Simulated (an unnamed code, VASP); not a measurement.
# AlRu: VASP beside the unnamed code

One calculation is typed for both programs; each brings its own data sets. How far apart do they land? The cell is taken from a series of runs on this material, whose earlier steps may have relaxed, scaled, displaced or heated it; both programs get it as it stands.

Method: plane waves, with VASP 6.6.1 beside it; LDA, in the unnamed code.

## (1) The structure

It takes space group P4/mmm (No. 123, tetragonal). Conventional cell: a = 2.963 Å, b = 2.963 Å, c = 2.924 Å, α = 90.00°, β = 90.00°, γ = 90.00°. Nearest to Al lie 8 Ru at 2.56 Å. Nearest to Ru lie 8 Al at 2.56 Å. Farther neighbours are not listed.

As a file:

```
Al Ru
1.0
     2.96335    0.00000    0.00000
     0.00000    2.96335    0.00000
     0.00000    0.00000    2.92410
Al Ru
1 1
Cartesian
  0.0000 0.0000 0.0000
  1.4817 1.4817 1.4621
```

## (2) VASP: zone-centre phonons, LDA

Second derivatives magnify differences that forces hide, and they need a tight electronic threshold.

Lines of VASP's logs that name or quote its potential files are left out.

INCAR

```
SYSTEM = AlRu
PREC = Accurate
ENCUT = 500
EDIFF = 1E-08
NELM = 120
ISMEAR = 1
SIGMA = 0.2
LREAL = .FALSE.
ALGO = Normal
GGA = CA
NBANDS = 14
LASPH = .TRUE.
LORBIT = 11
LWAVE = .FALSE.
LCHARG = .FALSE.
ISIF = 2
IBRION = 8
GGA_COMPAT = .FALSE.
KPAR = 2
```

POSCAR

```
AlRu
1.0
    2.9633484236      0.0000000000      0.0000000000
    0.0000000000      2.9633484236      0.0000000000
    0.0000000000      0.0000000000      2.9241019788
Al Ru
1 1
Direct
    0.0000000000      0.0000000000      0.0000000000
    0.5000000000      0.5000000000      0.5000000000
```

KPOINTS

```
Automatic mesh
0
Gamma
16 16 16
0 0 0
```

PAW data sets: Al and Ru_pv (LDA family, release 64).

On the command line:

```
$ mpirun -np 2 vasp_std
```

Numbers of over 12 decimals in the logs are rounded to 6 here.

The program printed:

```text
[banner, memory and clock lines left out]
running    2 mpi-ranks, on    1 nodes
 distrk:  each k-point on    1 cores,    2 groups
 distr:  one band on    1 cores,    1 groups

 POSCAR found type information on POSCAR AlRu
 POSCAR found :  2 types and       2 ions
 LDA part: xc-table for (Slater(with rela. corr.)+CA(PZ))
 , standard interpolation
 POSCAR, INCAR and KPOINTS ok, starting setup
 FFT: planning ... GRIDC
 FFT: planning ... GRID_SOFT
 FFT: planning ... GRID
 WAVECAR not read
 entering main loop
       N       E                     dE             d eps       ncg     rms          rms(c)
DAV:   1     0.111931082769E+03    0.11193E+03   -0.92500E+03 11690   0.110E+03
DAV:   2    -0.150241368235E+02   -0.12696E+03   -0.12136E+03 12480   0.317E+02
DAV:   3    -0.168650113548E+02   -0.18409E+01   -0.18316E+01 13806   0.405E+01
DAV:   4    -0.168789759165E+02   -0.13965E-01   -0.13961E-01 14510   0.356E+00
DAV:   5    -0.168792054325E+02   -0.22952E-03   -0.22944E-03 14418   0.380E-01    0.135E+01
DAV:   6    -0.162683761761E+02    0.61083E+00   -0.25572E+00 12030   0.185E+01    0.249E+00
DAV:   7    -0.161984766927E+02    0.69899E-01   -0.20383E-01 12030   0.532E+00    0.232E+00
DAV:   8    -0.161783401145E+02    0.20137E-01   -0.20948E-02 14094   0.112E+00    0.204E-01
DAV:   9    -0.161781889697E+02    0.15114E-03   -0.73623E-04 14328   0.158E-01    0.132E-01
DAV:  10    -0.161781716542E+02    0.17315E-04   -0.35862E-05 13784   0.714E-02    0.150E-02
DAV:  11    -0.161781706737E+02    0.98046E-06   -0.37388E-06 14634   0.237E-02    0.647E-03
DAV:  12    -0.161781706064E+02    0.67289E-07   -0.73389E-08 13922   0.285E-03    0.213E-04
DAV:  13    -0.161781706068E+02   -0.39381E-09   -0.18958E-09 10740   0.380E-04
   1 F= -.16178171E+02 E0= -.16177721E+02  d E =-.134752E-02
 Linear response reoptimize wavefunctions to high precision
DAV:   1    -0.161781706069E+02   -0.23419E-10   -0.16721E-10 10984   0.115E-04
 Linear response DOF=           4
 Linear response progress:
  Degree of freedom:   1/  4
       N       E                     dE             d eps       ncg     rms          rms(c)
RMM:   1    -0.683950259522E-02   -0.68395E-02    0.42464E-03 37247   0.116E+00
RMM:   2    -0.627138838206E-02    0.56811E-03   -0.40403E-04 30455   0.152E-01    0.641E-02
RMM:   3    -0.620094864786E-02    0.70440E-04   -0.18874E-04 30007   0.850E-02    0.299E-02
RMM:   4    -0.626691092895E-02   -0.65962E-04   -0.95117E-05 31958   0.562E-02    0.727E-03
RMM:   5    -0.626971739869E-02   -0.28065E-05   -0.27344E-06 30628   0.157E-02    0.196E-03
RMM:   6    -0.627354605854E-02   -0.38287E-05   -0.27867E-07 34971   0.434E-03    0.757E-04
RMM:   7    -0.627191267995E-02    0.16334E-05   -0.28199E-08 32889   0.126E-03    0.106E-04
RMM:   8    -0.627203800005E-02   -0.12532E-06   -0.94869E-10 34430   0.324E-04    0.803E-05
RMM:   9    -0.627211906052E-02   -0.81060E-07   -0.88969E-10 36839   0.882E-05    0.187E-05
RMM:  10    -0.627212369813E-02   -0.46376E-08    0.29864E-11 35728   0.354E-05    0.328E-06
 first order change of Fermi-energy   0.14113E-03
 force on displaced ion       1 direction 1 :  -8.601   0.000   0.000
 Linear response progress:
  Degree of freedom:   2/  4
       N       E                     dE             d eps       ncg     rms          rms(c)
RMM:   1    -0.650248696154E-02   -0.65025E-02    0.37107E-03 20708   0.112E+00
RMM:   2    -0.602045562540E-02    0.48203E-03   -0.38331E-04 16856   0.145E-01    0.617E-02
RMM:   3    -0.596043293878E-02    0.60023E-04   -0.16709E-04 16655   0.796E-02    0.293E-02
RMM:   4    -0.602420269987E-02   -0.63770E-04   -0.86982E-05 17716   0.538E-02    0.700E-03
RMM:   5    -0.602727039469E-02   -0.30677E-05   -0.24112E-06 17003   0.147E-02    0.182E-03
RMM:   6    -0.603047539352E-02   -0.32050E-05   -0.21685E-07 19418   0.392E-03    0.695E-04
RMM:   7    -0.602906771471E-02    0.14077E-05   -0.21802E-08 18097   0.114E-03    0.991E-05
RMM:   8    -0.602917349291E-02   -0.10578E-06   -0.26292E-09 19082   0.293E-04    0.733E-05
RMM:   9    -0.602926238786E-02   -0.88895E-07   -0.15301E-10 20203   0.813E-05    0.158E-05
RMM:  10    -0.602926373814E-02   -0.13503E-08   -0.63139E-10 19894   0.289E-05    0.299E-06
 first order change of Fermi-energy  -0.22944E-03
 force on displaced ion       1 direction 3 :  -0.000  -0.000  -8.429
 Linear response progress:
  Degree of freedom:   3/  4
       N       E                     dE             d eps       ncg     rms          rms(c)
RMM:   1    -0.532246344789E+00   -0.53225E+00    0.41814E+00 21413   0.642E+01
RMM:   2    -0.641712017042E+00   -0.10947E+00   -0.11939E-01 30299   0.306E+00    0.159E-01
RMM:   3    -0.641924082712E+00   -0.21207E-03   -0.21180E-03 35024   0.359E-01    0.897E-02
RMM:   4    -0.641490485791E+00    0.43360E-03   -0.21946E-04 35272   0.137E-01    0.206E-02
RMM:   5    -0.641416646780E+00    0.73839E-04   -0.17139E-05 37573   0.346E-02    0.101E-02
RMM:   6    -0.641360513092E+00    0.56134E-04   -0.17127E-06 38077   0.102E-02    0.736E-04
RMM:   7    -0.641362421156E+00   -0.19081E-05    0.50295E-07 39751   0.231E-03    0.352E-04
RMM:   8    -0.641364972895E+00   -0.25517E-05   -0.11777E-07 39863   0.819E-04    0.117E-04
RMM:   9    -0.641365832525E+00   -0.85963E-06   -0.17470E-07 40900   0.400E-04    0.616E-05
RMM:  10    -0.641366920569E+00   -0.10880E-05   -0.10308E-07 40848   0.259E-04    0.708E-06
RMM:  11    -0.641366891006E+00    0.29563E-07   -0.72357E-08 45471   0.150E-04    0.387E-06
RMM:  12    -0.641366815177E+00    0.75829E-07   -0.47147E-08 43665   0.110E-04    0.177E-06
RMM:  13    -0.641366788065E+00    0.27112E-07   -0.37276E-08 44010   0.884E-05    0.961E-07
RMM:  14    -0.641366789160E+00   -0.10953E-08   -0.29644E-08 44374   0.755E-05    0.916E-07
 first order change of Fermi-energy   0.78448E-03
 force on displaced ion       2 direction 1 :  -8.593   0.000   0.000
 Linear response progress:
  Degree of freedom:   4/  4
       N       E                     dE             d eps       ncg     rms          rms(c)
RMM:   1    -0.530331273426E+00   -0.53033E+00    0.41297E+00 11987   0.640E+01
RMM:   2    -0.638938330547E+00   -0.10861E+00   -0.11802E-01 16845   0.303E+00    0.156E-01
RMM:   3    -0.639099864306E+00   -0.16153E-03   -0.21232E-03 19400   0.356E-01    0.875E-02
RMM:   4    -0.638620322080E+00    0.47954E-03   -0.21390E-04 19524   0.135E-01    0.206E-02
RMM:   5    -0.638548346346E+00    0.71976E-04   -0.16619E-05 20578   0.339E-02    0.947E-03
RMM:   6    -0.638501151818E+00    0.47195E-04   -0.17084E-06 21079   0.992E-03    0.847E-04
RMM:   7    -0.638502596871E+00   -0.14451E-05   -0.26119E-07 21762   0.225E-03    0.392E-04
RMM:   8    -0.638504655097E+00   -0.20582E-05   -0.13987E-07 22480   0.820E-04    0.152E-04
RMM:   9    -0.638505386486E+00   -0.73139E-06   -0.50744E-08 22093   0.424E-04    0.665E-05
RMM:  10    -0.638506611435E+00   -0.12249E-05   -0.22442E-08 23055   0.256E-04    0.690E-06
RMM:  11    -0.638506517072E+00    0.94364E-07   -0.14514E-08 24914   0.136E-04    0.358E-06
RMM:  12    -0.638506445910E+00    0.71161E-07   -0.64356E-09 24303   0.100E-04    0.130E-06
RMM:  13    -0.638506427748E+00    0.18163E-07   -0.53942E-09 24223   0.793E-05    0.971E-07
RMM:  14    -0.638506432166E+00   -0.44187E-08   -0.61457E-09 24092   0.678E-05    0.484E-07
 first order change of Fermi-energy   0.21706E-02
 force on displaced ion       2 direction 3 :  -0.000  -0.000  -8.439
 Linear response finished
```

OUTCAR, selected parts (step 2):

```text
ion  position               nearest neighbor table
   1  0.000  0.000  0.000-   2 2.56   2 2.56   2 2.56   2 2.56   2 2.56   2 2.56   2 2.56   2 2.56

  LATTYP: Found a simple tetragonal cell.
 ALAT       =     2.9633484236
 C/A-ratio  =     0.9867560478

 Subroutine GETGRP returns: Found 16 space group operations
 (whereof 16 operations were pure point group operations)

The static configuration has the point symmetry D_4h.

 Found    405 irreducible k-points:

   k-points           NKPTS =    405   k-points in BZ     NKDIM =    405   number of bands    NBANDS=     14

   dimension x,y,z NGX =    24 NGY =   24 NGZ =   24
   dimension x,y,z NGXF=    48 NGYF=   48 NGZF=   48

   ENCUT  =  500.0 eV  36.75 Ry    6.06 a.u.   5.40  5.40  5.33*2*pi/ulx,y,z

   NELECT =      17.0000    total number of electrons

 k-points in reciprocal lattice and weights: Automatic mesh
   0.00000000  0.00000000  0.00000000       0.000
   0.06250000  0.00000000  0.00000000       0.001
   0.12500000  0.00000000  0.00000000       0.001
   0.18750000  0.00000000  0.00000000       0.001
   0.25000000  0.00000000  0.00000000       0.001
   0.31250000  0.00000000  0.00000000       0.001
   0.37500000  0.00000000  0.00000000       0.001
   0.43750000  0.00000000  0.00000000       0.001
   0.50000000  0.00000000  0.00000000       0.000
[...]
0.50000000  0.43750000  0.50000000       0.001
   0.50000000  0.50000000  0.50000000       0.000

 average (electrostatic) potential at core
       1 -66.1533       2 -67.8458

  Total        0.1013121      0.1013121      0.5060133      0.0000000     -0.0000000     -0.0000000
  in kB        6.3214129      6.3214129     31.5729087      0.0000000     -0.0000000     -0.0000000
  external PRESSURE =      14.7385782 kB  Pullay stress =       0.0000000 kB

  energy-cutoff  :      500.00
  volume of cell :       25.68
      direct lattice vectors                 reciprocal lattice vectors
     2.963348424  0.000000000  0.000000000     0.337456099  0.000000000  0.000000000
     0.000000000  2.963348424  0.000000000     0.000000000  0.337456099  0.000000000
     0.000000000  0.000000000  2.924101979     0.000000000  0.000000000  0.341985337

 POSITION                                       TOTAL-FORCE (eV/Angst)
 -----------------------------------------------------------------------------------
      0.00000      0.00000      0.00000         0.000000      0.000000      0.000000
      1.48167      1.48167      1.46205         0.000000      0.000000      0.000000
 -----------------------------------------------------------------------------------
    total drift:                                0.000000     -0.000000     -0.000000

 Eigenvectors and eigenvalues of the dynamical matrix
 ----------------------------------------------------

   1 f  =    9.934190 THz    62.418359 2PiTHz  331.368925 cm-1    41.084492 meV
             X         Y         Z           dx          dy          dz
      0.000000  0.000000  0.000000    -0.888503    0.000000    0.000000
      1.481674  1.481674  1.462051     0.458870   -0.000000    0.000000

   2 f  =    9.934190 THz    62.418359 2PiTHz  331.368925 cm-1    41.084492 meV
             X         Y         Z           dx          dy          dz
      0.000000  0.000000  0.000000     0.000000    0.888503    0.000000
      1.481674  1.481674  1.462051     0.000000   -0.458870    0.000000

   3 f  =    9.836496 THz    61.804529 2PiTHz  328.110198 cm-1    40.680462 meV
             X         Y         Z           dx          dy          dz
      0.000000  0.000000  0.000000     0.000000   -0.000000    0.888314
      1.481674  1.481674  1.462051    -0.000000    0.000000   -0.459236

   4 f/i=    0.001746 THz     0.010969 2PiTHz    0.058231 cm-1     0.007220 meV
             X         Y         Z           dx          dy          dz
      0.000000  0.000000  0.000000    -0.000000    0.458870    0.000000
      1.481674  1.481674  1.462051    -0.000000    0.888503    0.000000

   5 f/i=    0.001746 THz     0.010969 2PiTHz    0.058231 cm-1     0.007220 meV
             X         Y         Z           dx          dy          dz
      0.000000  0.000000  0.000000     0.458870   -0.000000    0.000000
      1.481674  1.481674  1.462051     0.888503    0.000000    0.000000

   6 f/i=    0.002326 THz     0.014615 2PiTHz    0.077590 cm-1     0.009620 meV
             X         Y         Z           dx          dy          dz
      0.000000  0.000000  0.000000    -0.000000    0.000000   -0.459236
      1.481674  1.481674  1.462051     0.000000    0.000000   -0.888314

 ELASTIC MODULI CONTR FROM IONIC RELAXATION (kBar)
 Direction    XX          YY          ZZ          XY          YZ          ZX
 --------------------------------------------------------------------------------
 XX           0.0000      0.0000      0.0000      0.0000      0.0000      0.0000
 YY           0.0000      0.0000      0.0000      0.0000      0.0000      0.0000
 ZZ           0.0000      0.0000      0.0000      0.0000      0.0000      0.0000
 XY           0.0000      0.0000      0.0000      0.0000      0.0000      0.0000
 YZ           0.0000      0.0000      0.0000      0.0000      0.0000      0.0000
 ZX           0.0000      0.0000      0.0000      0.0000      0.0000      0.0000
 --------------------------------------------------------------------------------
```

This run has no spin polarisation. Its electron count is odd, so without a moment it is a metal by construction.

(Continued in part 2 of 2.)

[Lines on the potential files, build, host, timing and source positions are cut from VASP's logs without a mark.]

[Logs are printed without paths, hosts, clocks, repeated set-up lines and the standing remarks that a program may print on its own settings, such as how far it seeks lower states.]

[Hosts, paths, dates, database ids (printed as entryN), source tags and the programs' standing remarks are cut or masked in the printed files.]

[VASP runs that did not converge can be left out without a line of their own.]
